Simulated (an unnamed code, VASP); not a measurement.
**GaP (F-43m) in two plane-wave programs**

Wanted: the spread between two codes on one cell, functional and k mesh. The cell is taken from a series of runs on this material, whose earlier steps may have relaxed, scaled, displaced or heated it; both programs get it as it stands.

Main program and level: unnamed code; plane waves, with VASP 6.6.1 beside it; PBE.

## Step 1: Starting point

The cell holds 64 atoms: 32 Ga and 32 P. Cell: a = 10.901 Å, b = 10.901 Å, c = 10.901 Å, α = 90.0°, β = 90.0°, γ = 90.0°.

## Step 2: VASP: single point, PBE

A single point takes one fixed geometry, so differences don't come from the geometry; what else differs is listed under the comparison.

Lines of VASP's logs that name or quote its potential files are left out.

Input file INCAR:

```
SYSTEM = GaP
PREC = Accurate
ENCUT = 400
EDIFF = 1E-06
NELM = 120
ISMEAR = -1
SIGMA = 0.01
LREAL = Auto
ALGO = Normal
GGA = PE
NBANDS = 336
LORBIT = 11
LWAVE = .FALSE.
LCHARG = .FALSE.
ISIF = 2
ISYM = 2
LASPH = .TRUE.
GGA_COMPAT = .FALSE.
EFERMI = MIDGAP
NCORE = 2
```

Input file POSCAR:

```
GaP
1.0
   10.9010000000      0.0000000000      0.0000000000
    0.0000000000      0.0000000000    -10.9010000000
    0.0000000000     10.9010000000      0.0000000000
Ga P
32 32
Direct
    0.0000000000      0.0000000000      0.0000000000
    0.0000000000      0.2500000000      0.2500000000
    0.2500000000      0.0000000000      0.2500000000
    0.2500000000      0.2500000000      0.0000000000
    0.0000000000      0.0000000000      0.5000000000
    0.0000000000      0.2500000000      0.7500000000
    0.2500000000      0.0000000000      0.7500000000
    0.2500000000      0.2500000000      0.5000000000
    0.0000000000      0.5000000000      0.0000000000
    0.0000000000      0.7500000000      0.2500000000
    0.2500000000      0.5000000000      0.2500000000
    0.2500000000      0.7500000000      0.0000000000
    0.0000000000      0.5000000000      0.5000000000
    0.0000000000      0.7500000000      0.7500000000
    0.2500000000      0.5000000000      0.7500000000
    0.2500000000      0.7500000000      0.5000000000
    0.5000000000      0.0000000000      0.0000000000
    0.5000000000      0.2500000000      0.2500000000
    0.7500000000      0.0000000000      0.2500000000
    0.7500000000      0.2500000000      0.0000000000
    0.5000000000      0.0000000000      0.5000000000
    0.5000000000      0.2500000000      0.7500000000
    0.7500000000      0.0000000000      0.7500000000
    0.7500000000      0.2500000000      0.5000000000
    0.5000000000      0.5000000000      0.0000000000
    0.5000000000      0.7500000000      0.2500000000
    0.7500000000      0.5000000000      0.2500000000
    0.7500000000      0.7500000000      0.0000000000
    0.5000000000      0.5000000000      0.5000000000
    0.5000000000      0.7500000000      0.7500000000
    0.7500000000      0.5000000000      0.7500000000
    0.7500000000      0.7500000000      0.5000000000
    0.1250000000      0.1250000000      0.1250000000
    0.1250000000      0.3750000000      0.3750000000
    0.3750000000      0.1250000000      0.3750000000
    0.3750000000      0.3750000000      0.1250000000
    0.1250000000      0.1250000000      0.6250000000
    0.1250000000      0.3750000000      0.8750000000
    0.3750000000      0.1250000000      0.8750000000
    0.3750000000      0.3750000000      0.6250000000
    0.1250000000      0.6250000000      0.1250000000
    0.1250000000      0.8750000000      0.3750000000
    0.3750000000      0.6250000000      0.3750000000
    0.3750000000      0.8750000000      0.1250000000
    0.1250000000      0.6250000000      0.6250000000
    0.1250000000      0.8750000000      0.8750000000
    0.3750000000      0.6250000000      0.8750000000
    0.3750000000      0.8750000000      0.6250000000
    0.6250000000      0.1250000000      0.1250000000
    0.6250000000      0.3750000000      0.3750000000
    0.8750000000      0.1250000000      0.3750000000
    0.8750000000      0.3750000000      0.1250000000
    0.6250000000      0.1250000000      0.6250000000
    0.6250000000      0.3750000000      0.8750000000
    0.8750000000      0.1250000000      0.8750000000
    0.8750000000      0.3750000000      0.6250000000
    0.6250000000      0.6250000000      0.1250000000
    0.6250000000      0.8750000000      0.3750000000
    0.8750000000      0.6250000000      0.3750000000
    0.8750000000      0.8750000000      0.1250000000
    0.6250000000      0.6250000000      0.6250000000
    0.6250000000      0.8750000000      0.8750000000
    0.8750000000      0.6250000000      0.8750000000
    0.8750000000      0.8750000000      0.6250000000
```

Input file KPOINTS:

```
Points of the shifted mesh
8
Reciprocal
 0.2500000000  0.2500000000  0.2500000000 1
 0.2500000000  0.2500000000  0.7500000000 1
 0.2500000000  0.7500000000  0.2500000000 1
 0.2500000000  0.7500000000  0.7500000000 1
 0.7500000000  0.2500000000  0.2500000000 1
 0.7500000000  0.2500000000  0.7500000000 1
 0.7500000000  0.7500000000  0.2500000000 1
 0.7500000000  0.7500000000  0.7500000000 1
```

Potentials, in the order of the species: Ga_d and P (PBE family, release 64).

Run with:

```
mpirun -np 8 vasp_std
```

Numbers of over 12 decimals in the logs are rounded to 6 here.

The log of the run:

```text
[banner, memory and clock lines left out]
running    8 mpi-ranks, on    1 nodes
[...]
LDA part: xc-table for (Slater+PW92), standard interpolation
 POSCAR, INCAR and KPOINTS ok, starting setup
[...]
entering main loop
       N       E                     dE             d eps       ncg     rms          rms(c)
DAV:   1     0.704119279886E+04    0.70412E+04   -0.19368E+05  5440   0.220E+03
DAV:   2     0.136683293557E+04   -0.56744E+04   -0.55252E+04  5536   0.633E+02
DAV:   3    -0.110318287835E+03   -0.14772E+04   -0.13686E+04  6456   0.219E+02
DAV:   4    -0.290143650590E+03   -0.17983E+03   -0.17683E+03  6680   0.717E+01
[...]
DAV:  17    -0.291735228891E+03    0.81227E-05   -0.13298E-05  5288   0.784E-03    0.138E-02
DAV:  18    -0.291735227765E+03    0.11256E-05   -0.42569E-06  4672   0.275E-03    0.862E-04
DAV:  19    -0.291735227824E+03   -0.59372E-07   -0.32279E-07  3112   0.157E-03
   1 F= -.29173523E+03 E0= -.29173523E+03  d E =0.000000E+00
```

OUTCAR, selected parts (step 2):

```text
  Total       18.5664095     18.5664095     18.5664095      0.0000000      0.0000000      0.0000000
  in kB       22.9635744     22.9635744     22.9635744      0.0000000      0.0000000      0.0000000
  external PRESSURE =      22.9635744 kB  Pullay stress =       0.0000000 kB

 POSITION                                       TOTAL-FORCE (eV/Angst)
 -----------------------------------------------------------------------------------
      0.00000      0.00000      0.00000        -0.000000     -0.000000     -0.000000
      0.00000      2.72525     -2.72525        -0.000000      0.000000      0.000000
      2.72525      2.72525      0.00000        -0.000000     -0.000000     -0.000000
      2.72525      0.00000     -2.72525         0.000000     -0.000000     -0.000000
      0.00000      5.45050      0.00000         0.000000     -0.000000     -0.000000
      0.00000      8.17575     -2.72525        -0.000000     -0.000000     -0.000000
      2.72525      8.17575      0.00000        -0.000000      0.000000     -0.000000
      2.72525      5.45050     -2.72525        -0.000000      0.000000      0.000000
      0.00000      0.00000     -5.45050        -0.000000      0.000000      0.000000
      0.00000      2.72525     -8.17575         0.000000      0.000000      0.000000
      2.72525      2.72525     -5.45050        -0.000000      0.000000      0.000000
      2.72525      0.00000     -8.17575        -0.000000     -0.000000      0.000000
      0.00000      5.45050     -5.45050        -0.000000     -0.000000     -0.000000
      0.00000      8.17575     -8.17575        -0.000000     -0.000000     -0.000000
[...]
-----------------------------------------------------------------------------------
    total drift:                                0.000000      0.000000      0.000000

  FREE ENERGIE OF THE ION-ELECTRON SYSTEM (eV)
  ---------------------------------------------------
  free  energy   TOTEN  =      -291.7352278243 eV

  energy  without entropy=     -291.7352278243  energy(sigma->0) =     -291.73522782

[... 2 further parts left out ...]
```

The run ends at a pressure of 2.30 GPa.

## Step 3: unnamed code: single point, PBE

The unnamed code runs on its default PAW (the set named soft_2) files.

The same cell, functional, mesh and smearing now go to the unnamed code.

Input file input.yaml:

```yaml
crystal:
  lattice:
    - [10.901, 0.0, 0.0]
    - [0.0, 0.0, -10.901]
    - [0.0, 10.901, 0.0]
  atoms:
    - { symbol: Ga, position: [0.0, 0.0, 0.0] }
    - { symbol: Ga, position: [0.0, 0.25, 0.25] }
    - { symbol: Ga, position: [0.25, 0.0, 0.25] }
    - { symbol: Ga, position: [0.25, 0.25, 0.0] }
    - { symbol: P, position: [0.125, 0.125, 0.125] }
    - { symbol: P, position: [0.125, 0.375, 0.375] }
    - { symbol: P, position: [0.375, 0.125, 0.375] }
    - { symbol: P, position: [0.375, 0.375, 0.125] }
    - { symbol: Ga, position: [0.0, 0.0, 0.5] }
    - { symbol: Ga, position: [0.0, 0.25, 0.75] }
    - { symbol: Ga, position: [0.25, 0.0, 0.75] }
    - { symbol: Ga, position: [0.25, 0.25, 0.5] }
    - { symbol: P, position: [0.125, 0.125, 0.625] }
    - { symbol: P, position: [0.125, 0.375, 0.875] }
    - { symbol: P, position: [0.375, 0.125, 0.875] }
    - { symbol: P, position: [0.375, 0.375, 0.625] }
    - { symbol: Ga, position: [0.0, 0.5, 0.0] }
    - { symbol: Ga, position: [0.0, 0.75, 0.25] }
    - { symbol: Ga, position: [0.25, 0.5, 0.25] }
    - { symbol: Ga, position: [0.25, 0.75, 0.0] }
    - { symbol: P, position: [0.125, 0.625, 0.125] }
    - { symbol: P, position: [0.125, 0.875, 0.375] }
    - { symbol: P, position: [0.375, 0.625, 0.375] }
    - { symbol: P, position: [0.375, 0.875, 0.125] }
    - { symbol: Ga, position: [0.0, 0.5, 0.5] }
    - { symbol: Ga, position: [0.0, 0.75, 0.75] }
    - { symbol: Ga, position: [0.25, 0.5, 0.75] }
    - { symbol: Ga, position: [0.25, 0.75, 0.5] }
    - { symbol: P, position: [0.125, 0.625, 0.625] }
    - { symbol: P, position: [0.125, 0.875, 0.875] }
    - { symbol: P, position: [0.375, 0.625, 0.875] }
    - { symbol: P, position: [0.375, 0.875, 0.625] }
    - { symbol: Ga, position: [0.5, 0.0, 0.0] }
    - { symbol: Ga, position: [0.5, 0.25, 0.25] }
    - { symbol: Ga, position: [0.75, 0.0, 0.25] }
    - { symbol: Ga, position: [0.75, 0.25, 0.0] }
    - { symbol: P, position: [0.625, 0.125, 0.125] }
    - { symbol: P, position: [0.625, 0.375, 0.375] }
    - { symbol: P, position: [0.875, 0.125, 0.375] }
    - { symbol: P, position: [0.875, 0.375, 0.125] }
    - { symbol: Ga, position: [0.5, 0.0, 0.5] }
    - { symbol: Ga, position: [0.5, 0.25, 0.75] }
    - { symbol: Ga, position: [0.75, 0.0, 0.75] }
    - { symbol: Ga, position: [0.75, 0.25, 0.5] }
    - { symbol: P, position: [0.625, 0.125, 0.625] }
    - { symbol: P, position: [0.625, 0.375, 0.875] }
    - { symbol: P, position: [0.875, 0.125, 0.875] }
    - { symbol: P, position: [0.875, 0.375, 0.625] }
    - { symbol: Ga, position: [0.5, 0.5, 0.0] }
    - { symbol: Ga, position: [0.5, 0.75, 0.25] }
    - { symbol: Ga, position: [0.75, 0.5, 0.25] }
    - { symbol: Ga, position: [0.75, 0.75, 0.0] }
    - { symbol: P, position: [0.625, 0.625, 0.125] }
    - { symbol: P, position: [0.625, 0.875, 0.375] }
    - { symbol: P, position: [0.875, 0.625, 0.375] }
    - { symbol: P, position: [0.875, 0.875, 0.125] }
    - { symbol: Ga, position: [0.5, 0.5, 0.5] }
    - { symbol: Ga, position: [0.5, 0.75, 0.75] }
    - { symbol: Ga, position: [0.75, 0.5, 0.75] }
    - { symbol: Ga, position: [0.75, 0.75, 0.5] }
    - { symbol: P, position: [0.625, 0.625, 0.625] }
    - { symbol: P, position: [0.625, 0.875, 0.875] }
    - { symbol: P, position: [0.875, 0.625, 0.875] }
    - { symbol: P, position: [0.875, 0.875, 0.625] }
basis:
  ecutwfc: 420.0
  ecutrho_ratio: 4
  xc_grid: 2
  fft_grid_basis: typed
  precision: f64
kpoints:
  mp_grid: { grid: [2, 2, 2], shift: [0.5, 0.5, 0.5] }
hamiltonian:
  pseudopotentials: { kind: paw }
scf:
  max_iter: 120
  self_checks: high
  occupations: { method: fermi_dirac, width: 0.01 }
output:
  forces: true
checkpoint:
  write: "../host.point.run"
  compress: false
  write_wavefunctions: true
  write_every: 100000
```

Run with:

```
dft run input.yaml --threads 32 --pin off --max-ram 84787MiB --backend cuda --events-out ev --progress --plain --runs-dir out --max-vram 78GiB
```

The log of the run:

```text
Engine: dft, aarch64-unknown-linux-gnu
Pseudopotentials: kind: paw
Pseudopotential: Ga, paw, valence charge 13, recommended cutoff 420 eV (normal), Ga.paw
Pseudopotential: P, paw, valence charge 5, recommended cutoff 420 eV (normal), P.paw
Functional definition: PBE
  parameter kappa = 0.804
  parameter beta = 0.066725
  exchange = pbe_x(kappa = kappa, mu = beta*pi^2/3)
  correlation = pbe_c(beta = beta)
device memory: the entry about to start is reckoned to put 4.4 GiB on a device that reports 158.9 GiB free (of which the cap on the GPU budget leaves the run 78.0 GiB)
GPU FFT provider: cuFFT
GPU libraries: cuBLAS 13.8.1, cuFFT 12.4.0, cuSOLVER 12.3.2
Crystal: 64 atoms, lattice volume = 1295.385 Å³
Basis set: ecut = 420 eV, 25341 PW (Γ), exchange–correlation on 150×150×150 points (8 copies of the dense FFT grid, shifted against one another)
Bands: 352, of which v1, the nominal top of the filled ones, is band 288 counted from 1 (287 counted from 0)
Symmetry: 768 space group operations
Space group: F-43m (ITA 216), of the structure as read, at distance tolerance 1.1e-4 Å
k-points: 1 of 8 (time reversal used)
Non-local potential: Ga, projectors of the file, l = 0: 2, l = 1: 2, l = 2: 3, l = 3: 1
Non-local potential: P, projectors of the file, l = 0: 2, l = 1: 2, l = 2: 2
PAW form: soft (Blöchl's): semilocal exchange-correlation on the pseudo side does not see the compensation charge
PAW one-centre angular grid: Ga, 590 points (default); XC on 64 Gauss nodes
PAW one-centre angular grid: P, 110 points (default); XC on 64 Gauss nodes
Initial density: superposition of atomic densities (neutral atoms: chi_scale 0, normalization atom), corrected by the library's trained network
Initial wavefunctions: pseudopotential atomic-orbital guess
GPU buffer pool allocated for 421875 grid points (all kernels)
GPU transforms: local potential and band sums: pruned to the plane-wave sphere, on 75×75×75
Functional: x = pbe(κ = 0.804, μ = 0.219515), c = pbe(β = 0.066725)
SCF iter   1: F=—  HF=-145265.621495 eV  |Δ(HF+E_count)|=         —  Δρ=1.37e-3  dr2=3.97e-2  Hψ=1466
preconditioner: auto → Resta (q_TF=auto, 2.384 Å⁻¹)  ε∞=4.2  [insulator: Δε(μ)=2.024 eV  Ē_g=13.895 eV  σ=0.010 eV  W_gap=1.00  n_scr=304 (ndim 8)  ℏωp=24.8 eV  f_vac=0.013  D(μ)=0.00/eV (n_scr^D=0)  ε∞_Penn≈4.2]
SCF iter   2: F=—  HF=-145265.548269 eV  |Δ(HF+E_count)|=   7.32e-2  Δρ=9.03e-4  dr2=1.15e-2  Hψ=772
SCF iter   3: F=—  HF=-145265.548309 eV  |Δ(HF+E_count)|=   3.96e-5  Δρ=3.72e-4  dr2=2.95e-3  Hψ=584
SCF iter   4: F=—  HF=-145265.549325 eV  |Δ(HF+E_count)|=   1.02e-3  Δρ=1.48e-4  dr2=3.35e-4  Hψ=424
SCF iter   5: F=—  HF=-145265.549734 eV  |Δ(HF+E_count)|=   4.10e-4  Δρ=3.45e-5  dr2=1.90e-5  Hψ=580
SCF iter   6: F=—  HF=-145265.549769 eV  |Δ(HF+E_count)|=   3.50e-5  Δρ=5.16e-6  dr2=2.45e-7  Hψ=580
SCF iter   7: F=-145265.549770 eV  HF=-145265.549770 eV  |Δ(HF+E_count)|=   6.36e-7  Δρ=1.38e-6  dr2=1.61e-8  Hψ=1622
SCF 1 converged in 7 iterations: F = -145265.549770 eV  dr2 = 1.61e-8
  greatest PAW one-centre occupation: 0.994 electrons in one spin orbital (limit 2), on the Ga atom at site 59 (counted from 0), in its partial waves of l = 2
device memory: the entry about to start is reckoned to put 4.4 GiB (of the 5.1 GiB reckoned in all, the device holds 0.7 GiB already) on a device that reports 157.7 GiB free (of which the cap on the GPU budget leaves the run 77.3 GiB)
NSCF: frozen V_eff on 1 k-points
the band table was solved once the SCF had ended and its energy, with any forces and stress, was formed, with the checks that follow a solve (1198 applications of the Hamiltonian). They found nothing against the state; the energy, forces and stress were not computed again (output.eigenvalues in the input reference)
SCF converged after 7 iterations
Free energy (F): -145265.549770 eV
Harris-Foulkes:  -145265.549770 eV  (|F-HF|=1.55e-8)
Internal energy: -145265.549770 eV  (E = F + TS)
E sigma→0 (E₀):  -145265.549770 eV
Fermi energy:    7.875532 eV
--- Per-component energies (eV) ---
  E_band       = -1862.974580
  E_kinetic    = 5962.013518
  E_local      = -70414.230129  (includes V_loc(G=0)·N_el)
  E_nonlocal   = 14682.524723
  E_hartree    = 32561.285448
  E_xc         = -4185.211161
  E_vxc        = -3809.282186  (∫ρ·V_xc dr)
  E_paw        = -81867.290638  (= ΣΔE_a)
  E_vpaw       = -13406.606941  (= ΣTr[D̂ρ^β])
  E_aug_tail   = -0.003329  (compensation charges beyond the density's cutoff)
  E_ewald      = -42004.638203
  E_smearing   = -0.000000  (= −TS)
  E_closure    = -0.000000  (closes the sum)
  Σ components = -145265.549770   (vs F -145265.549770, Δ=0.00e0)
--- Forces (eV/Å), atoms counted from 1 ---
  atom   1  Ga    -0.00000000    -0.00000000     0.00000000
  atom   2  Ga    -0.00000000    -0.00000000    -0.00000000
  atom   3  Ga    -0.00000000     0.00000000    -0.00000000
  atom   4  Ga    -0.00000000     0.00000000    -0.00000000
  atom   5  P     -0.00000000    -0.00000000     0.00000000
  atom   6  P     -0.00000000    -0.00000000     0.00000000
  [... 58 more lines of this table ...]
  max |Σ_I F_I| component: 1.08e-15 eV/Å
--- Band table (eV) ---
  k-point 0: bands = ["-7.5558", "-7.5558", "-7.5558", "-7.5440", "-7.5440", "-7.5440", "-7.5440", "-7.5440", "-7.5440", "-7.5349", "-7.5349", "-7.5349", "-7.5317", "-7.5317", "-7.5317", "-7.5289", "-
```

Elapsed: 2.2 s, on 1 × NVIDIA GB200 (shared by up to 2 runs) with 32 threads of Arm Neoverse V2, shared host; peak memory 1.4 GiB.

Reading the cycles: dr2 is the Hartree energy of the density residual (eV), the measure of convergence; HF is the Harris–Foulkes estimate of the energy, which meets the free energy F at convergence.

## Step 4: Differences

Known differences besides the potentials themselves: the cutoff is 420 eV in the unnamed code and 400 eV in VASP (PREC = Accurate, projectors in real space). Total energies have different zeros and are not compared.

The two programs side by side:

```csv
quantity,unnamed code,VASP,difference
gap on the k mesh (eV),2.033,2.031,+0.002
```

A gap on the mesh is an upper bound, since the band edges may lie between its points.

## Step 5: Results

| Quantity | Value |
| --- | --- |
| difference in gap on the k mesh (single point, PBE) | 0.0015 eV |

**Reading.** The difference in gap on the k mesh is 0.0015 eV (single point, PBE), within the 0.08 eV picked in this series as the mark of a large difference. How closely two codes agree says nothing of how well the functional describes the real material.

[Lines on the potential files, build, host, timing and source positions are cut from VASP's logs without a mark.]

[Logs are printed without paths, hosts, clocks, repeated set-up lines and the standing remarks that a program may print on its own settings, such as how far it seeks lower states.]

[Hosts, paths, dates, database ids (printed as entryN), source tags and the programs' standing remarks are cut or masked in the printed files.]

[VASP runs that did not converge can be left out without a line of their own.]
